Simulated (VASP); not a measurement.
# CeCd2 (P-3m1) in VASP: reference runs

Aim: a first look at CeCd2 with PBE, on the cell as given and on a disturbed one.

Everything below comes from runs of VASP 6.6.1. Logs are shortened: lines on timing, memory, paths and dates and some standing lists are left out, and cuts for length are marked.

### Step 1. Starting point

Symmetry: P-3m1, No. 164, trigonal system. Conventional cell: a = 5.596 Å, b = 5.596 Å, c = 3.086 Å, α = 90.00°, β = 90.00°, γ = 120.00°. Around Ce (site symmetry -3m) lie 2 Ce at 3.09 Å and 6 Cd at 3.24 Å. Cd (site symmetry 3m) is surrounded by 5 Cd at 3.09 to 3.25 Å and 3 Ce at 3.24 Å.

The cell comes from a database or a generator and needn't be the stable form of this composition.

### Step 2. Single point, PBE, collinear spin, ferromagnetic start

INCAR

```
SYSTEM = CeCd2
PREC = Accurate
ENCUT = 520
EDIFF = 1E-7
ISMEAR = -1
SIGMA = 0.05
LREAL = .FALSE.
LASPH = .TRUE.
NELM = 100
ALGO = Normal
ISIF = 2
LWAVE = .FALSE.
LCHARG = .TRUE.
ISPIN = 2
MAGMOM = 1 0 0
LORBIT = 11
LMAXMIX = 6
GGA = PE
LELF = .TRUE.
LVHAR = .TRUE.
NBANDS = 29
```

KPOINTS

```
Automatic mesh
0
G
  6 6 9
  0 0 0
```

POSCAR

```
CeCd2
1.0
    5.5957438021      0.0000000000      0.0000000000
   -2.7978719010      4.8460562857      0.0000000000
    0.0000000000      0.0000000000      3.0862330000
Ce Cd
1 2
Direct
    0.0000000000      0.0000000000      0.0000000000
    0.3333333333      0.6666666667      0.9441840000
    0.6666666667      0.3333333333      0.0558160000
```

Potentials or basis: VASP PAW PBE potentials, release 64 (Ce, Cd).

Launch:

```sh
cat potpaw_PBE.64/Ce/POTCAR potpaw_PBE.64/Cd/POTCAR > POTCAR
mpirun -np 1 vasp_std > vasp.out
```

OUTCAR:

```text
SYSTEM = CeCd2
   PREC = Accurate
   ENCUT = 520
   EDIFF = 1E-7
   ISMEAR = -1
   LREAL = .FALSE.
   LASPH = .TRUE.
   NELM = 100
   ISIF = 2
   ISPIN = 2
   LORBIT = 11
   GGA = PE

 ion  position               nearest neighbor table
   1  0.000  0.000  0.000-   2 3.24   3 3.24   2 3.24   3 3.24   3 3.24   2 3.24
   2  0.333  0.667  0.944-   1 3.24   1 3.24   1 3.24   3 3.25   3 3.25   3 3.25
   3  0.667  0.333  0.056-   1 3.24   1 3.24   1 3.24   2 3.25   2 3.25   2 3.25

  LATTYP: Found a hexagonal cell.
 ALAT       =     5.5957438021
 C/A-ratio  =     0.5515322197

  Lattice vectors:

 A1 = (   5.5957438021,   0.0000000000,   0.0000000000)
 A2 = (  -2.7978719010,   4.8460562857,   0.0000000000)
 A3 = (   0.0000000000,   0.0000000000,   3.0862330000)

Analysis of symmetry for initial positions (statically):
=====================================================================
 Subroutine PRICEL returns:
 Original cell was already a primitive cell.

 Routine SETGRP: Setting up the symmetry group for a
 hexagonal supercell.

 Subroutine GETGRP returns: Found 12 space group operations
 (whereof 12 operations were pure point group operations)
 out of a pool of 24 trial point group operations.

The static configuration has the point symmetry D_3d.

Analysis of symmetry for dynamics (positions and initial velocities):
=====================================================================
 Subroutine PRICEL returns:
 Original cell was already a primitive cell.

 Routine SETGRP: Setting up the symmetry group for a
 hexagonal supercell.

 Subroutine GETGRP returns: Found 12 space group operations
 (whereof 12 operations were pure point group operations)
 out of a pool of 24 trial point group operations.

The dynamic configuration has the point symmetry D_3d.

Analysis of structural, dynamic, and magnetic symmetry:
=====================================================================
 Subroutine PRICEL returns:
 Original cell was already a primitive cell.

 Routine SETGRP: Setting up the symmetry group for a
 hexagonal supercell.

 Subroutine GETGRP returns: Found 12 space group operations
 (whereof 12 operations were pure point group operations)
 out of a pool of 24 trial point group operations.

The overall configuration has the point symmetry D_3d.

 Subroutine INISYM returns: Found 12 space group operations
 (whereof 12 operations are pure point group operations),
 and found     1 'primitive' translations

[... 122 lines left out ...]
   LHFCALC =     F    Hartree Fock is set to
   AEXX    =    0.0000 exact exchange contribution
   IVDW    =     0    specifies the selected vdW correction
   LEPSILON=     F    determine dielectric tensor
   LRPA    =     F    only Hartree local field effects (RPA)
 spin polarized calculation
  energy-cutoff  :      520.00
  volume of cell :       83.69
 maximum number of plane-waves:      2280
 NGX is ok and might be reduce to    42
   NGX = 21   NGY = 21   NGZ = 11

 number of electron      36.0000003 magnetization       1.9255236

 Free energy of the ion-electron system (eV)
  ---------------------------------------------------
  ext. energy  EPLUGINS =         0.00000000
  ---------------------------------------------------
  free energy    TOTEN  =        -6.96238613 eV

  energy without entropy =       -6.91054571  energy(sigma->0) =       -6.93646592

 E-fermi :   4.0306     XC(G=0): -10.1451

 val. band max:        4.0194670156   @ k =  -0.1667   0.5000   0.3333
 cond. band min:       4.0352318949   @ k =   0.1667   0.1667   0.3333
 fundamental gap:      0.0157648793
 Fermi energy:         4.0305893613

 spin component 1

 k-point     1 :       0.0000    0.0000    0.0000
  band No.  band energies     occupation
      1     -31.0730      1.00000
      2     -14.0061      1.00000
      3     -14.0061      1.00000
      4     -12.4226      1.00000
      5      -5.1174      1.00000
      6      -4.9514      1.00000
[... 757 lines left out ...]
     28       6.8324      0.00000
     29       6.9507      0.00000

 [... further k-points ...]

 spin component 2

 k-point     1 :       0.0000    0.0000    0.0000
  band No.  band energies     occupation
      1     -30.3548      1.00000
      2     -13.4277      1.00000
      3     -13.4277      1.00000
      4     -11.5666      1.00000
      5      -5.1211      1.00000
      6      -4.9581      1.00000
[... 757 lines left out ...]
     28       7.0864      0.00000
     29       7.6668      0.00000

 [... further k-points ...]

------------------------ aborting loop because EDIFF is reached ----------------------------------------

  FORCE on cell =-STRESS in cart. coord.  units (eV):
  Direction    XX          YY          ZZ          XY          YZ          ZX
  --------------------------------------------------------------------------------------
  -------------------------------------------------------------------------------------
  Total        0.2593990      0.2593990      0.3069387      0.0000000      0.0000000      0.0000000
  in kB        4.9659670      4.9659670      5.8760732      0.0000000      0.0000000      0.0000000
  external PRESSURE =       5.2693357 kB  Pullay stress =       0.0000000 kB

 VOLUME and BASIS-vectors are now :
 -----------------------------------------------------------------------------
  energy-cutoff  :      520.00
  volume of cell :       83.69
      direct lattice vectors                 reciprocal lattice vectors
     5.595743802  0.000000000  0.000000000     0.178707252  0.103176680  0.000000000
    -2.797871901  4.846056286  0.000000000     0.000000000  0.206353361  0.000000000
     0.000000000  0.000000000  3.086233000     0.000000000  0.000000000  0.324019606

 POSITION                                       TOTAL-FORCE (eV/Angst)
 -----------------------------------------------------------------------------------
      0.00000      0.00000      0.00000        -0.000000      0.000000      0.000000
     -0.00000      3.23070      2.91397         0.000000      0.000000     -0.121882
      2.79787      1.61535      0.17226        -0.000000     -0.000000      0.121882
 -----------------------------------------------------------------------------------
    total drift:                                0.000000      0.000000      0.000000

  FREE ENERGIE OF THE ION-ELECTRON SYSTEM (eV)
  ---------------------------------------------------
  free  energy   TOTEN  =        -6.9623861341 eV

  energy  without entropy=       -6.9105457111  energy(sigma->0) =       -6.93646592

 total charge

# of ion       s       p       d       f       tot
--------------------------------------------------
    1        2.058   5.624   0.978   1.135   9.795
    2        0.611   0.246   9.469   0.000  10.327
    3        0.611   0.246   9.469   0.000  10.327
--------------------------------------------------
tot          3.280   6.116  19.917   1.135  30.449

 magnetization (x)

# of ion       s       p       d       f       tot
--------------------------------------------------
    1        0.023  -0.005   0.451   1.018   1.487
    2       -0.001  -0.004   0.005   0.000  -0.000
    3       -0.001  -0.004   0.005   0.000  -0.000
--------------------------------------------------
tot          0.021  -0.014   0.461   1.018   1.487
```

OSZICAR:

```text
N       E                     dE             d eps       ncg     rms          rms(c)
DAV:   1     0.324294521880E+03    0.32429E+03   -0.15964E+04  5452   0.142E+03
[... 24 lines left out ...]
DAV:  26    -0.696240273554E+01    0.73635E-05   -0.78907E-06  7559   0.113E-02    0.562E-02
DAV:  27    -0.696238976349E+01    0.12972E-04   -0.13502E-05  6810   0.132E-02    0.343E-02
DAV:  28    -0.696238790551E+01    0.18580E-05   -0.10381E-05  7919   0.125E-02    0.190E-02
DAV:  29    -0.696238700842E+01    0.89709E-06   -0.13953E-06  7309   0.471E-03    0.117E-02
DAV:  30    -0.696238624630E+01    0.76212E-06   -0.10441E-06  5850   0.412E-03    0.414E-03
DAV:  31    -0.696238612679E+01    0.11951E-06   -0.16307E-07  4639   0.165E-03    0.160E-03
DAV:  32    -0.696238613408E+01   -0.72896E-08   -0.40621E-08  2956   0.974E-04
   1 F= -.69623861E+01 E0= -.69364659E+01  d E =-.518404E-01  mag=     1.9255
```

stdout:

```text
POSCAR found type information on POSCAR CeCd
 POSCAR found :  2 types and       3 ions
 scaLAPACK will be used
 LDA part: xc-table for (Slater+PW92), standard interpolation
 POSCAR, INCAR and KPOINTS ok, starting setup
 FFT: planning ... GRIDC
 FFT: planning ... GRID_SOFT
 FFT: planning ... GRID
 WAVECAR not read
 entering main loop
```

It took 6.6 min on 1 thread of Intel Xeon Platinum 8488C (Sapphire Rapids), shared host; peak memory 0.36 GiB.

What came out:

```yaml
Free_energy: -6.9624 eV
Pressure: 0.5 GPa
Largest_force: 0.122 eV/Å
Band_gap_on_the_k_mesh: none (metal or under the smearing width)
Net_moment: 1.93 μB per cell
Site_moments: Ce +1.49; Cd -0.00 μB
Valence_electrons_inside_the_program's_atomic_spheres: Ce 9.79; Cd 10.33
```

Forces on the atoms (eV/Å):
```
Ce   0.000  0.000  0.000
Cd   0.000  0.000 -0.122
Cd   0.000  0.000  0.122
```

Levels at points of the mesh, in eV from the Fermi level:
Spin up:
```csv
k point,band 17,band 18,band 19,band 20,band 21,band 22
"(0.00, 0.00, 0.00)",-1.84,-1.45,-1.42,-0.03,-0.03,0.31
"(0.50, 0.00, 0.00)",-1.55,-0.60,-0.15,-0.03,-0.03,0.15
```
Spin down:
```csv
k point,band 14,band 15,band 16,band 17,band 18,band 19,band 20,band 21
"(0.00, 0.00, 0.00)",-8.28,-6.65,-1.66,-1.66,-1.32,0.22,0.87,1.27
"(0.50, 0.00, 0.00)",-8.27,-4.85,-4.70,-0.46,-0.16,0.40,0.85,1.02
```

Caveat: the magnetic or orbital state may not be the lowest; spin-orbit coupling is left out, which moves the levels of the heavy elements; without U or exact exchange the f levels are misplaced, which can shift volumes. The state reached can hang on the start; a lower one may exist.

### Step 3. Single point, PBE, collinear spin, ferromagnetic start (atoms moved at random, drawn with an rms of 0.05 Å)

INCAR

```
ALGO     = Normal         # electronic algorithm
EDIFF    = 1E-7           # SCF threshold, eV
ENCUT    = 520            # plane-wave cutoff, eV
GGA      = PE             # functional
ISIF     = 2              # what is computed and relaxed
ISMEAR   = -1             # smearing method
ISPIN    = 2              # spin polarisation
LASPH    = T              # aspherical terms in the spheres
LCHARG   = T              # write CHGCAR
LELF     = T              # ELF
LMAXMIX  = 6              # l up to which the mixer works
LORBIT   = 11             # projections on sites
LREAL    = F              # projectors in reciprocal space
LVHAR    = T            
LWAVE    = F              # write WAVECAR
MAGMOM   = 1 0 0          # initial moments
NBANDS   = 29             # bands
NELM     = 100            # most SCF steps
PREC     = Accurate       # precision mode
SIGMA    = 0.05           # smearing width, eV
```

KPOINTS

```
k-points
0
Gamma
  6 6 9
```

POSCAR

```
CeCd2
1.0
    5.5957438021      0.0000000000      0.0000000000
   -2.7978719010      4.8460562857      0.0000000000
    0.0000000000      0.0000000000      3.0862330000
Ce Cd
1 2
Direct
   -0.0033100000     -0.0025360000      0.0012120000
    0.3388120000      0.6736600000      0.9392060000
    0.6648640000      0.3329550000      0.0559040000
```

Potentials or basis: VASP PAW PBE potentials, release 64 (Ce, Cd).

Launch:

```sh
cat potpaw_PBE.64/Ce/POTCAR potpaw_PBE.64/Cd/POTCAR > POTCAR
mpirun -np 1 vasp_std > vasp.out
```

OUTCAR:

```text
EDIFF = 1E-7
   ENCUT = 520
   GGA = PE
   ISIF = 2
   ISMEAR = -1
   ISPIN = 2
   LASPH = T
   LORBIT = 11
   LREAL = F
   NELM = 100
   PREC = Accurate

 ion  position               nearest neighbor table
   1  0.997  0.997  0.001-   2 3.19   3 3.22   2 3.23   3 3.24   3 3.24   2 3.28
   2  0.339  0.674  0.939-   1 3.19   3 3.22   1 3.23   3 3.25   1 3.28   3 3.29
   3  0.665  0.333  0.056-   2 3.22   1 3.22   1 3.24   1 3.24   2 3.25   2 3.29

  LATTYP: Found a hexagonal cell.
 ALAT       =     5.5957438021
 C/A-ratio  =     0.5515322197

  Lattice vectors:

 A1 = (   5.5957438021,   0.0000000000,   0.0000000000)
 A2 = (  -2.7978719010,   4.8460562857,   0.0000000000)
 A3 = (   0.0000000000,   0.0000000000,   3.0862330000)

Analysis of symmetry for initial positions (statically):
=====================================================================
 Subroutine PRICEL returns:
 Original cell was already a primitive cell.

 Routine SETGRP: Setting up the symmetry group for a
 hexagonal supercell.

 Subroutine GETGRP returns: Found  1 space group operations
 (whereof  1 operations were pure point group operations)
 out of a pool of 24 trial point group operations.

The static configuration has the point symmetry C_1 .

Analysis of symmetry for dynamics (positions and initial velocities):
=====================================================================
 Subroutine PRICEL returns:
 Original cell was already a primitive cell.

 Routine SETGRP: Setting up the symmetry group for a
 hexagonal supercell.

 Subroutine GETGRP returns: Found  1 space group operations
 (whereof  1 operations were pure point group operations)
 out of a pool of 24 trial point group operations.

The dynamic configuration has the point symmetry C_1 .

Analysis of structural, dynamic, and magnetic symmetry:
=====================================================================
 Subroutine PRICEL returns:
[... 159 lines left out ...]

 E-fermi :   4.0312     XC(G=0): -10.1451

 val. band max:        4.0288465891   @ k =  -0.3333   0.5000  -0.3333
 cond. band min:       4.0362796181   @ k =  -0.1667   0.5000   0.3333
 fundamental gap:      0.0074330290
 Fermi energy:         4.0312378889

 spin component 1

 k-point     1 :       0.0000    0.0000    0.0000
  band No.  band energies     occupation
      1     -31.0724      1.00000
      2     -14.0106      1.00000
      3     -14.0009      1.00000
      4     -12.4217      1.00000
      5      -5.1160      1.00000
      6      -4.9539      1.00000
[... 757 lines left out ...]
     28       6.4100      0.00000
     29       8.5083      0.00000

 [... further k-points ...]

 spin component 2

 k-point     1 :       0.0000    0.0000    0.0000
  band No.  band energies     occupation
      1     -30.3546      1.00000
      2     -13.4327      1.00000
      3     -13.4229      1.00000
      4     -11.5666      1.00000
      5      -5.1197      1.00000
      6      -4.9605      1.00000
[... 757 lines left out ...]
     28       6.8404      0.00000
     29       9.1478      0.00000

 [... further k-points ...]

------------------------ aborting loop because EDIFF is reached ----------------------------------------

  FORCE on cell =-STRESS in cart. coord.  units (eV):
  Direction    XX          YY          ZZ          XY          YZ          ZX
  --------------------------------------------------------------------------------------
  -------------------------------------------------------------------------------------
  Total        0.3994567      0.1541214      0.3149143      0.0771419      0.0242614      0.0145333
  in kB        7.6472505      2.9505205      6.0287595      1.4768143      0.4644641      0.2782279
  external PRESSURE =       5.5421768 kB  Pullay stress =       0.0000000 kB

 VOLUME and BASIS-vectors are now :
 -----------------------------------------------------------------------------
  energy-cutoff  :      520.00
  volume of cell :       83.69
      direct lattice vectors                 reciprocal lattice vectors
     5.595743802  0.000000000  0.000000000     0.178707252  0.103176680  0.000000000
    -2.797871901  4.846056286  0.000000000     0.000000000  0.206353361  0.000000000
     0.000000000  0.000000000  3.086233000     0.000000000  0.000000000  0.324019606

 POSITION                                       TOTAL-FORCE (eV/Angst)
 -----------------------------------------------------------------------------------
      2.78645      4.83377      0.00374         0.063371      0.130124      0.023428
      0.01109      3.26459      2.89861        -0.077736     -0.143733     -0.140299
      2.78884      1.61352      0.17253         0.014365      0.013608      0.116871
 -----------------------------------------------------------------------------------
    total drift:                               -0.000044      0.000118     -0.000442

  FREE ENERGIE OF THE ION-ELECTRON SYSTEM (eV)
  ---------------------------------------------------
  free  energy   TOTEN  =        -6.9603544979 eV

  energy  without entropy=       -6.9084097221  energy(sigma->0) =       -6.93438211

 total charge

# of ion       s       p       d       f       tot
--------------------------------------------------
    1        2.058   5.624   0.978   1.136   9.795
    2        0.611   0.246   9.469   0.000  10.327
    3        0.611   0.246   9.470   0.000  10.327
--------------------------------------------------
tot          3.280   6.116  19.917   1.136  30.449

 magnetization (x)

# of ion       s       p       d       f       tot
--------------------------------------------------
    1        0.023  -0.005   0.450   1.019   1.486
    2       -0.001  -0.004   0.005   0.000   0.000
    3       -0.001  -0.004   0.005   0.000  -0.000
--------------------------------------------------
tot          0.021  -0.013   0.460   1.019   1.486
```

stdout:

```text
POSCAR found type information on POSCAR CeCd
 POSCAR found :  2 types and       3 ions
 scaLAPACK will be used
 LDA part: xc-table for (Slater+PW92), standard interpolation
 POSCAR, INCAR and KPOINTS ok, starting setup
 FFT: planning ... GRIDC
 FFT: planning ... GRID_SOFT
 FFT: planning ... GRID
 WAVECAR not read
 entering main loop
```

Wall time 67 min (1 thread of AMD EPYC, shared host); peak memory 0.68 GiB.

What came out:

```yaml
Free_energy: -6.9604 eV
Pressure: 0.6 GPa
Largest_force: 0.215 eV/Å
Band_gap_on_the_k_mesh: none (metal or under the smearing width)
Net_moment: 1.92 μB per cell
Site_moments: Ce +1.49; Cd +0.00, -0.00 μB
Valence_electrons_inside_the_program's_atomic_spheres: Ce 9.79; Cd 10.33
```

Forces in eV/Å, atoms in the order of the input:
```
Ce   0.063  0.130  0.023
Cd  -0.078 -0.144 -0.140
Cd   0.014  0.014  0.117
```

Caveat: the magnetic or orbital state may not be the lowest; spin-orbit coupling is left out, which moves the levels of the heavy elements; without U or exact exchange the f levels are misplaced, which can shift volumes. The state reached can hang on the start; a lower one may exist.
